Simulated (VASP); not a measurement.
# Ti3Ag in VASP: a series of runs, part 2 of 3

VASP 6.6.1. Earlier steps stand in the parts before.

## (3) Single point, r2SCAN

POSCAR

```
Ti3Ag
1.0
    4.0988070000      0.0000000000      0.0000000000
    0.0000000000      4.0988070000      0.0000000000
    0.0000000000      0.0000000000      4.0988070000
Ti Ag
3 1
Direct
    0.5000000000      0.5000000000      0.0000000000
    0.4878013285      0.0000000000      0.5000000000
    0.0000000000      0.5000000000      0.5000000000
    0.0000000000      0.0000000000      0.0000000000
```

INCAR.step1

```
SYSTEM = Ti3Ag
ALGO = Normal
EDIFF = 1E-4
ENCUT = 520
GGA = PE
ISMEAR = -1
LASPH = .TRUE.
LCHARG = .FALSE.
LREAL = .FALSE.
LWAVE = .TRUE.
NBANDS = 32
NELM = 80
PREC = Accurate
SIGMA = 0.15
```

INCAR.step2

```
SYSTEM = Ti3Ag
ALGO = Normal
EDIFF = 1E-6
ENCUT = 520
ISIF = 2
ISMEAR = -1
ISTART = 1
LASPH = .TRUE.
LCHARG = .FALSE.
LMIXTAU = .TRUE.
LREAL = .FALSE.
LWAVE = .FALSE.
METAGGA = R2SCAN
NBANDS = 32
NELM = 80
PREC = Accurate
SIGMA = 0.15
```

KPOINTS

```
k-points
0
G
  6 6 6
  0 0 0
```

Potentials or basis: VASP PAW PBE potentials, release 64 (Ti_sv, Ag).

Launch:

```bash
$ cat potpaw_PBE.64/Ti_sv/POTCAR potpaw_PBE.64/Ag/POTCAR > POTCAR
$ cp INCAR.step1 INCAR
$ mpirun -np 1 vasp_std > vasp.out
$ cp INCAR.step2 INCAR
$ mpirun -np 1 vasp_std > vasp.out
```

OUTCAR:

```text
SYSTEM = Ti3Ag
   EDIFF = 1E-6
   ENCUT = 520
   ISIF = 2
   ISMEAR = -1
   ISTART = 1
   LASPH = .TRUE.
   LREAL = .FALSE.
   METAGGA = R2SCAN
   NELM = 80
   PREC = Accurate

 ion  position               nearest neighbor table
   1  0.500  0.500  0.000-   3 2.90   4 2.90   3 2.90   4 2.90   3 2.90   4 2.90   3 2.90   4 2.90
                             2 2.90   2 2.90   2 2.90   2 2.90
   2  0.488  0.000  0.500-   3 2.86   4 2.86   4 2.86   3 2.86   1 2.90   1 2.90   1 2.90   1 2.90
                             4 2.93   4 2.93
   3  0.000  0.500  0.500-   2 2.86   2 2.86   4 2.90   1 2.90   4 2.90   1 2.90   4 2.90   4 2.90
                             1 2.90   1 2.90
   4  0.000  0.000  0.000-   2 2.86   2 2.86   3 2.90   1 2.90   3 2.90   1 2.90   3 2.90   3 2.90
                             1 2.90   1 2.90   2 2.93   2 2.93

  LATTYP: Found a simple cubic cell.
 ALAT       =     4.0988070000

  Lattice vectors:

 A1 = (   4.0988070000,   0.0000000000,   0.0000000000)
 A2 = (   0.0000000000,   4.0988070000,   0.0000000000)
 A3 = (   0.0000000000,   0.0000000000,   4.0988070000)

Analysis of symmetry for initial positions (statically):
=====================================================================
 Subroutine PRICEL returns:
 Original cell was already a primitive cell.

 Routine SETGRP: Setting up the symmetry group for a
 simple cubic supercell.

 Subroutine GETGRP returns: Found  4 space group operations
 (whereof  4 operations were pure point group operations)
 out of a pool of 48 trial point group operations.

The static configuration has the point symmetry C_2v.

Analysis of symmetry for dynamics (positions and initial velocities):
=====================================================================
 Subroutine PRICEL returns:
 Original cell was already a primitive cell.

 Routine SETGRP: Setting up the symmetry group for a
 simple cubic supercell.

 Subroutine GETGRP returns: Found  4 space group operations
 (whereof  4 operations were pure point group operations)
 out of a pool of 48 trial point group operations.

The dynamic configuration has the point symmetry C_2v.

 Subroutine INISYM returns: Found  4 space group operations
 (whereof  4 operations are pure point group operations),
 and found     1 'primitive' translations

----------------------------------------------------------------------------------------

                                     Primitive cell

  volume of cell :      68.8609

  direct lattice vectors                    reciprocal lattice vectors
     4.098807000  0.000000000  0.000000000     0.243973429  0.000000000  0.000000000
     0.000000000  4.098807000  0.000000000     0.000000000  0.243973429  0.000000000
     0.000000000  0.000000000  4.098807000     0.000000000  0.000000000  0.243973429

  length of vectors
     4.098807000  4.098807000  4.098807000     0.243973429  0.243973429  0.243973429

  position of ions in fractional coordinates (direct lattice)
     0.500000000  0.500000000  0.000000000
     0.487801328  0.000000000  0.500000000
     0.000000000  0.500000000  0.500000000
     0.000000000  0.000000000  0.000000000

  ion indices of the primitive-cell ions
[... 26 lines left out ...]

 Subroutine IBZKPT returns following result:
 ===========================================

 Found     64 irreducible k-points:

 Following reciprocal coordinates:
            Coordinates               Weight
  0.000000  0.000000  0.000000      1.000000
  0.166667  0.000000  0.000000      2.000000
  0.000000  0.166667  0.000000      2.000000
  0.000000  0.000000  0.166667      2.000000
  0.333333  0.000000  0.000000      2.000000
  0.000000  0.333333  0.000000      2.000000
[... 16 lines left out ...]
 -0.166667  0.500000  0.000000      2.000000
  0.500000  0.000000  0.166667      2.000000
 [... further k-points ...]
   k-points           NKPTS =     64   k-points in BZ     NKDIM =     64   number of bands    NBANDS=     32
   number of dos      NEDOS =    301   number of ions     NIONS =      4
   total plane-waves  NPLWV =  27000
   dimension x,y,z NGX =    30 NGY =   30 NGZ =   30
   dimension x,y,z NGXF=    60 NGYF=   60 NGZF=   60
   ions per type =               3   1
   NGX,Y,Z   is equivalent  to a cutoff of  12.17, 12.17, 12.17 a.u.
   NGXF,Y,Z  is equivalent  to a cutoff of  24.34, 24.34, 24.34 a.u.
 SYSTEM =  Ti3Ag
   PREC   = accura    normal or accurate (medium, high low for compatibility)
   ISTART =      1    job   : 0-new  1-cont  2-samecut
   ICHARG =      0    charge: 1-file 2-atom 10-const
   ISPIN  =      1    spin polarized calculation?
   LNONCOLLINEAR =      F non collinear calculations
   LSORBIT =      F    spin-orbit coupling
   LASPH  =      T    aspherical Exc in radial PAW
   ENCUT  =  520.0 eV  38.22 Ry    6.18 a.u.   7.62  7.62  7.62*2*pi/ulx,y,z
   NELM   =     80;   NELMIN=  2; NELMDL=  0     # of ELM steps
   EDIFF  = 0.1E-05   stopping-criterion for ELM
   LREAL  =      F    real-space projection
   EDIFFG = 0.1E-04   stopping-criterion for IOM
   NSW    =      0    number of steps for IOM
   IBRION =     -1    ionic relax: 0-MD 1-quasi-New 2-CG
   NFREE  =      0    steps in history (QN), initial steepest desc. (CG)
   ISIF   =      2    stress and relaxation
   ISYM   =      2    0-nonsym 1-usesym 2-fastsym
   POTIM  = 0.5000    time-step for ionic-motion
   TEBEG  =    0.0;   TEEND  =   0.0 temperature during run
   PSTRESS=    0.0 pullay stress
   NELECT =      47.0000    total number of electrons
   NUPDOWN=      -1.0000    fix difference up-down
   EMIN   =  10.00;   EMAX   =-10.00  energy-range for DOS
   EFERMI =   0.00;   METHOD = LEGACY
   ISMEAR =    -1;   SIGMA  =   0.15  broadening in eV -4-tet -1-fermi 0-gaus
   EFERMI_NEDOS =   21; number of points for ismear=-14 and -15
   IALGO  =     38    algorithm
   IMIX   =      4    mixing-type and parameters
     AMIX     =   0.40;   BMIX     =  1.00
     AMIX_MAG =   1.60;   BMIX_MAG =  1.00
  volume/ion in A,a.u.               =      17.22       116.17
  Fermi-wavevector in a.u.,A,eV,Ry     =   1.441396  2.723843 28.267769  2.077622
  Thomas-Fermi vector in A             =   2.560033
   LORBIT       =      0    0 simple, 1 ext, 2 COOP (PROOUT), +10 PAW based schemes
   METAGGA = R2SCAN    functional components
   LHFCALC =     F    Hartree Fock is set to
   AEXX    =    0.0000 exact exchange contribution
   IVDW    =     0    specifies the selected vdW correction
   LEPSILON=     F    determine dielectric tensor
   LRPA    =     F    only Hartree local field effects (RPA)
 non-spin polarized calculation
  energy-cutoff  :      520.00
  volume of cell :       68.86
 maximum number of plane-waves:      1870
   NGX = 15   NGY = 15   NGZ = 15

 number of electron      47.0000030 magnetization

 Free energy of the ion-electron system (eV)
  ---------------------------------------------------
  ext. energy  EPLUGINS =         0.00000000
  ---------------------------------------------------
  free energy    TOTEN  =       -59.97718974 eV

  energy without entropy =      -59.54260003  energy(sigma->0) =      -59.75989489

 E-fermi :   8.4129     XC(G=0): -12.6639

 val. band max:        8.4026207991   @ k =   0.0000   0.0000   0.0000
 cond. band min:       8.4512284358   @ k =   0.3333   0.1667   0.3333
 fundamental gap:      0.0486076368
 Fermi energy:         8.4128724290

 k-point     1 :       0.0000    0.0000    0.0000
  band No.  band energies     occupation
      1     -50.7522      2.00000
      2     -50.6221      2.00000
      3     -50.6202      2.00000
      4     -26.1286      2.00000
      5     -26.1276      2.00000
      6     -26.1272      2.00000
[... 829 lines left out ...]
     31      10.7470      0.00000
     32      10.9718      0.00000

 [... further k-points ...]

------------------------ aborting loop because EDIFF is reached ----------------------------------------

  FORCE on cell =-STRESS in cart. coord.  units (eV):
  Direction    XX          YY          ZZ          XY          YZ          ZX
  --------------------------------------------------------------------------------------
  -------------------------------------------------------------------------------------
  Total       -0.4098640     -0.4057132     -0.4084461      0.0000000      0.0000000      0.0000000
  in kB       -9.5362567     -9.4396815     -9.5032669      0.0000000      0.0000000      0.0000000
  external PRESSURE =      -9.4930684 kB  Pullay stress =       0.0000000 kB

 VOLUME and BASIS-vectors are now :
 -----------------------------------------------------------------------------
  energy-cutoff  :      520.00
  volume of cell :       68.86
      direct lattice vectors                 reciprocal lattice vectors
     4.098807000  0.000000000  0.000000000     0.243973429  0.000000000  0.000000000
     0.000000000  4.098807000  0.000000000     0.000000000  0.243973429  0.000000000
     0.000000000  0.000000000  4.098807000     0.000000000  0.000000000  0.243973429

 POSITION                                       TOTAL-FORCE (eV/Angst)
 -----------------------------------------------------------------------------------
      2.04940      2.04940      0.00000         0.024624      0.000000      0.000000
      1.99940      0.00000      2.04940         0.267790      0.000000      0.000000
      0.00000      2.04940      2.04940        -0.136321      0.000000      0.000000
      0.00000      0.00000      0.00000        -0.156093      0.000000      0.000000
 -----------------------------------------------------------------------------------
    total drift:                                0.002342      0.000000      0.000002

  FREE ENERGIE OF THE ION-ELECTRON SYSTEM (eV)
  ---------------------------------------------------
  free  energy   TOTEN  =       -59.9771897408 eV

  energy  without entropy=      -59.5426000333  energy(sigma->0) =      -59.75989489
```

Wall time 3.5 min (1 thread of Intel Xeon 6975P-C (Granite Rapids), shared host); peak memory 0.25 GiB.

What came out:

- Free energy: -59.9772 eV
- Pressure: -0.9 GPa
- Largest force: 0.268 eV/Å
- Band gap on the k mesh: zero (an odd number of electrons rules out a gap without spin polarisation)

Forces in eV/Å, atoms in the order of the input:
```
Ti   0.025  0.000  0.000
Ti   0.268  0.000  0.000
Ti  -0.136  0.000  0.000
Ag  -0.156  0.000  0.000
```

Caveat: the PAW data sets were made with another functional, which shifts forces and pressure a little.

[end of part 2 of 3]
